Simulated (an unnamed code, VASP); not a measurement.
# Cs2SnBr6: VASP beside the unnamed code, part 2 of 2

Wanted: the spread between two codes on one cell, functional and k mesh. The cell is taken from a series of runs on this material, whose earlier steps may have relaxed, scaled, displaced or heated it; both programs get it as it stands.

VASP 6.6.1 and the unnamed code.

So far: Set-up; the unnamed code: G0W0 gap, HSE06.

### 3. VASP: G0W0 gap, HSE06

Level of this step: G0W0 on HSE06; plane waves and PAW (Cs_sv_GW, Sn_d_GW, Br_GW) (VASP).

The same cell, functional and mesh now go to VASP, with its own data sets.

Lines of VASP's logs that name or quote its potential files are left out.

The run reads the wave functions of an earlier VASP run, which isn't shown here.

Input file INCAR:

```
SYSTEM = Cs2SnBr6
PREC = Accurate
ENCUT = 300
ISMEAR = 0
SIGMA = 0.01
LREAL = .FALSE.
LHFCALC = .TRUE.
AEXX = 0.25
GGA = PE
HFSCREEN = 0.2
LASPH = .TRUE.
NBANDS = 1026
PRECFOCK = Fast
ALGO = EVGW0
NELMGW = 1
ENCUTGW = 120
NOMEGA = 64
NBANDSGW = 45
LWAVE = .FALSE.
LCHARG = .FALSE.
```

Input file POSCAR:

```
Cs2SnBr6
1.0
    0.0000000000      5.4931416073      5.4931416073
    5.4931416073      0.0000000000      5.4931416073
    5.4931416073      5.4931416073      0.0000000000
Cs Sn Br
2 1 6
Direct
    0.7500000000      0.7500000000      0.7500000000
    0.2500000000      0.2500000000      0.2500000000
    0.0000000000      0.0000000000      0.0000000000
    0.2393516100      0.2393516100      0.7606483900
    0.7606483900      0.7606483900      0.2393516100
    0.7606483900      0.2393516100      0.2393516100
    0.2393516100      0.7606483900      0.2393516100
    0.2393516100      0.7606483900      0.7606483900
    0.7606483900      0.2393516100      0.7606483900
```

Input file KPOINTS:

```
Automatic mesh
0
Gamma
2 2 2
0 0 0
```

Potentials, in the order of the species: Cs_sv_GW, Sn_d_GW and Br_GW (PBE family, release 64).

On the command line:

```bash
$ export OMP_NUM_THREADS=3
$ mpirun -np 1 vasp_std
```

Numbers of over 12 decimals in the logs are rounded to 6 here.

Log:

```text
[banner, memory and clock lines left out]
running    1 mpi-ranks, on    1 nodes
 distrk:  each k-point on    1 cores,    1 groups
 distr:  one band on    1 cores,    1 groups
 Offloading initialized ...    1 GPUs detected
 POSCAR found type information on POSCAR CsSnBr
 POSCAR found :  3 types and       9 ions
|                                                                             |
|           W    W    AA    RRRRR   N    N  II  N    N   GGGG   !!!           |
|           W    W   A  A   R    R  NN   N  II  NN   N  G    G  !!!           |
|           W    W  A    A  R    R  N N  N  II  N N  N  G       !!!           |
|           W WW W  AAAAAA  RRRRR   N  N N  II  N  N N  G  GGG   !            |
|           WW  WW  A    A  R   R   N   NN  II  N   NN  G    G                |
|           W    W  A    A  R    R  N    N  II  N    N   GGGG   !!!           |
|                                                                             |
|     The default for ENCUTGWSOFT is different in this version of VASP.       |
|     please manually set ENCUTGWSOFT =120 in the INCAR file.                 |
|                                                                             |

 LDA part: xc-table for (Slater+PW92), standard interpolation
 found WAVECAR, reading the header
 POSCAR, INCAR and KPOINTS ok, starting setup
 FFT: planning ... GRIDC
 FFT: planning ... GRID_SOFT
 FFT: planning ... GRID
 reading WAVECAR
 the WAVECAR file was read successfully
 initial charge from wavefunction

 The Fermi energy was updated, please check that it is located mid-gap
 values below the HOMO (VB) or above the LUMO (CB) will cause erroneous energies
 E-fermi :   0.4480

 calculate exact exchange contribution
 the WAVEDER file was read successfully
energies w=
    0.000    0.000    0.591    0.000    1.181    0.000    1.768    0.000
    2.352    0.000    2.930    0.000    3.503    0.000    4.069    0.000
    4.628    0.000    5.180    0.000    5.724    0.000    6.260    0.000
    6.789    0.000    7.311    0.000    7.826    0.000    8.336    0.000
    8.840    0.000    9.339    0.000    9.835    0.000   10.328    0.000
   10.819    0.000   11.309    0.000   11.800    0.000   12.292    0.000
   12.786    0.000   13.284    0.000   13.787    0.000   14.297    0.000
   14.815    0.000   15.343    0.000   15.883    0.000   16.436    0.000
   17.005    0.000   17.592    0.000   18.201    0.000   18.833    0.000
   19.492    0.000   20.182    0.000   20.907    0.000   21.673    0.000
   22.485    0.000   23.349    0.000   24.275    0.000   25.270    0.000
   26.345    0.000   27.515    0.000   28.794    0.000   30.203    0.000
   31.764    0.000   33.508    0.000   35.472    0.000   37.703    0.000
   40.265    0.000   43.240    0.000   46.738    0.000   50.914    0.000
   55.987    0.000   62.279    0.000   70.287    0.000   80.815    0.000
   95.256    0.000  116.255    0.000  149.526    0.000  210.106    0.000
 responsefunction array rank=     982
 LDA part: xc-table for (Slater+PW92), standard interpolation

 allocating  64 responsefunctions rank=   982
 shmem allocating  64 responsefunctions rank=   982
 response function shared by NCSHMEM nodes    1
 Doing            64  frequencies on each core in blocks of            64
NQ=   1    0.0000    0.0000    0.0000,
|.........|.........|.........|.........|.........|.........|.........|.........
 performed        862000 updates of chi_q(r,r)
 total number of BLAS operations       6425.51 Gflops
NQ=   2    0.5000    0.0000    0.0000,
|.........|.........|.........|.........|.........|.........|.........|.........
 performed       2186000 updates of chi_q(r,r)
 total number of BLAS operations      16558.18 Gflops
NQ=   3    0.5000    0.5000    0.0000,
|.........|.........|.........|.........|.........|.........|.........|.........
 performed       3417000 updates of chi_q(r,r)
 total number of BLAS operations      26061.54 Gflops
 resolving degeneracies of screened two electron integrals

 calculate QP shifts <psi_nk| G(iteration)W_0 |psi_nk>: iteration 1
 entering main loop
```

Hardware: 1 × NVIDIA H100 80GB HBM3 (shared with other runs) with 1 MPI rank × 3 threads of AMD EPYC 7R13 (Zen 3), shared host.

OUTCAR, selected parts (step 3):

```text
ion  position               nearest neighbor table
   1  0.750  0.750  0.750-
   2  0.250  0.250  0.250-
   3  0.000  0.000  0.000-   4 2.63   5 2.63   6 2.63   7 2.63   8 2.63   9 2.63
   4  0.239  0.239  0.761-   3 2.63
   5  0.761  0.761  0.239-   3 2.63
   6  0.761  0.239  0.239-   3 2.63
   7  0.239  0.761  0.239-   3 2.63
   8  0.239  0.761  0.761-   3 2.63
   9  0.761  0.239  0.761-   3 2.63

  LATTYP: Found a face centered cubic cell.
 ALAT       =    10.9862832146

 Subroutine GETGRP returns: Found 48 space group operations
 (whereof 48 operations were pure point group operations)

The static configuration has the point symmetry O_h .

 Found      3 irreducible k-points:

   k-points           NKPTS =      3   k-points in BZ     NKDIM =      8   number of bands    NBANDS=   1026

   dimension x,y,z NGX =    48 NGY =   48 NGZ =   48
   dimension x,y,z NGXF=    96 NGYF=   96 NGZF=   96

   ENCUT  =  300.0 eV  22.05 Ry    4.70 a.u.  10.97 10.97 10.97*2*pi/ulx,y,z

   NELECT =      74.0000    total number of electrons

  energy-cutoff  :      300.00
  volume of cell :      331.51
      direct lattice vectors                 reciprocal lattice vectors
     0.000000000  5.493141607  5.493141607    -0.091022594  0.091022594  0.091022594
     5.493141607  0.000000000  5.493141607     0.091022594 -0.091022594  0.091022594
     5.493141607  5.493141607  0.000000000     0.091022594  0.091022594 -0.091022594

 k-points in reciprocal lattice and weights: Automatic mesh
   0.00000000  0.00000000  0.00000000       0.125
   0.50000000  0.00000000  0.00000000       0.500
   0.50000000  0.50000000  0.00000000       0.375

 E-fermi :   0.4480

 QP shifts <psi_nk| G(iteration)W_0 |psi_nk>: iteration 1
 for sc-GW calculations column KS-energies equals QP-energies in previous step
 and V_xc(KS)=  KS-energies - (<T + V_ion + V_H > + <T+V_H+V_ion>^1  + <V_x>^1)
 k-point   1 :       0.0000    0.0000    0.0000
  band No.  KS-energies  QP-energies   sigma(KS)   V_xc(KS)     V^pw_x(r,r')   Z            occupation Imag(sigma)
    ...
     34      -1.1996      -2.0350     -14.8218     -13.7729     -16.6425       0.7965       2.0000       0.0644
     35      -0.8136      -1.6773     -14.9905     -13.9077     -16.8708       0.7977       2.0000       0.0630
     36      -0.8136      -1.6773     -14.9905     -13.9077     -16.8708       0.7977       2.0000       0.0630
     37      -0.8136      -1.6773     -14.9905     -13.9077     -16.8708       0.7977       2.0000       0.0630
     38       1.7095       2.2828     -10.2359     -10.9326      -7.5302       0.8228       0.0000      -0.0342
     39       5.4964       5.8349      -6.1719      -6.5701      -2.9842       0.8499       0.0000      -0.0561
     40       5.7177       6.2469      -8.2536      -8.8891      -4.8736       0.8326       0.0000      -0.0616
     41       5.7177       6.2469      -8.2536      -8.8891      -4.8736       0.8326       0.0000      -0.0616
    ...

 k-point   2 :       0.5000    0.0000    0.0000
  band No.  KS-energies  QP-energies   sigma(KS)   V_xc(KS)     V^pw_x(r,r')   Z            occupation Imag(sigma)
    ...
     34      -1.2418      -2.0882     -14.7402     -13.6750     -16.5894       0.7945       2.0000       0.0651
     35      -1.0775      -1.9620     -14.7790     -13.6652     -16.6969       0.7942       2.0000       0.0644
     36      -1.0180      -1.8486     -14.8528     -13.8102     -16.6462       0.7967       2.0000       0.0624
     37      -1.0180      -1.8486     -14.8528     -13.8102     -16.6462       0.7967       2.0000       0.0624
     38       2.5852       3.2692     -11.1218     -11.9579      -8.2813       0.8182       0.0000      -0.0363
     39       5.3726       5.8269      -8.1888      -8.7349      -4.8059       0.8320       0.0000      -0.0628
     40       6.7660       7.1810      -6.5001      -6.9916      -3.2315       0.8444       0.0000      -0.0600
     41       6.9555       7.5967      -9.2777     -10.0613      -5.6414       0.8182       0.0000      -0.0777
    ...

 k-point   3 :       0.5000    0.5000    0.0000
  band No.  KS-energies  QP-energies   sigma(KS)   V_xc(KS)     V^pw_x(r,r')   Z            occupation Imag(sigma)
    ...
     34      -1.4294      -2.2863     -14.5865     -13.5041     -16.4602       0.7918       2.0000       0.0664
     35      -1.4294      -2.2863     -14.5865     -13.5041     -16.4602       0.7918       2.0000       0.0664
     36      -1.3264      -2.0325     -14.7590     -13.8705     -16.2730       0.7946       2.0000       0.0585
     37      -0.8319      -1.6956     -14.9559     -13.8725     -16.8310       0.7972       2.0000       0.0629
     38       2.8357       3.5507     -11.3865     -12.2595      -8.5081       0.8189       0.0000      -0.0377
     39       6.5345       7.1365      -9.2507      -9.9818      -5.6013       0.8235       0.0000      -0.0777
     40       6.5345       7.1365      -9.2507      -9.9818      -5.6013       0.8235       0.0000      -0.0777
     41       6.8798       7.4203      -8.1684      -8.8218      -4.6308       0.8272       0.0000      -0.0790
    ...
```

The k-mesh is coarse for exact exchange; levels may shift by about 0.1 eV on a finer one.

### 4. Differences

Known differences besides the potentials themselves: exact exchange at q = 0 is treated differently, which shows on coarse meshes; VASP keeps PBE cores, the unnamed code makes them for the functional; fixed occupations in the unnamed code, narrow Gaussian smearing in VASP; the cutoff is 420 eV in the unnamed code and 300 eV in VASP; the unnamed code integrates over frequency by contour deformation, VASP on a grid of NOMEGA points; the unnamed code's G0W0 levels solve the quasiparticle equation, VASP's are linearised. Total energies have different zeros and are not compared.

Compared:

| quantity | unnamed code | VASP | difference |
| --- | --- | --- | --- |
| G0W0 gap on the mesh (eV) | 3.95 | 3.96 | -0.01 |
| Kohn-Sham gap under it (eV) | 2.51 | 2.52 | -0.01 |

### 5. What came out

| Item | Value |
| --- | --- |
| difference in G0W0 gap on the mesh (G0W0 gap, HSE06) | -0.0071 eV |

**Reading.** The difference in G0W0 gap on the mesh is -0.0071 eV (G0W0 gap, HSE06). Such differences can come from data sets, numerical settings and the points named under the comparisons, not from the functional's error against experiment.

[Lines on the potential files, build, host, timing and source positions are cut from VASP's logs without a mark.]

[Logs are printed without paths, hosts, clocks, repeated set-up lines and the standing remarks that a program may print on its own settings, such as how far it seeks lower states.]

[Hosts, paths, dates, database ids (printed as entryN), source tags and the programs' standing remarks are cut or masked in the printed files.]

[VASP runs that did not converge can be left out without a line of their own.]
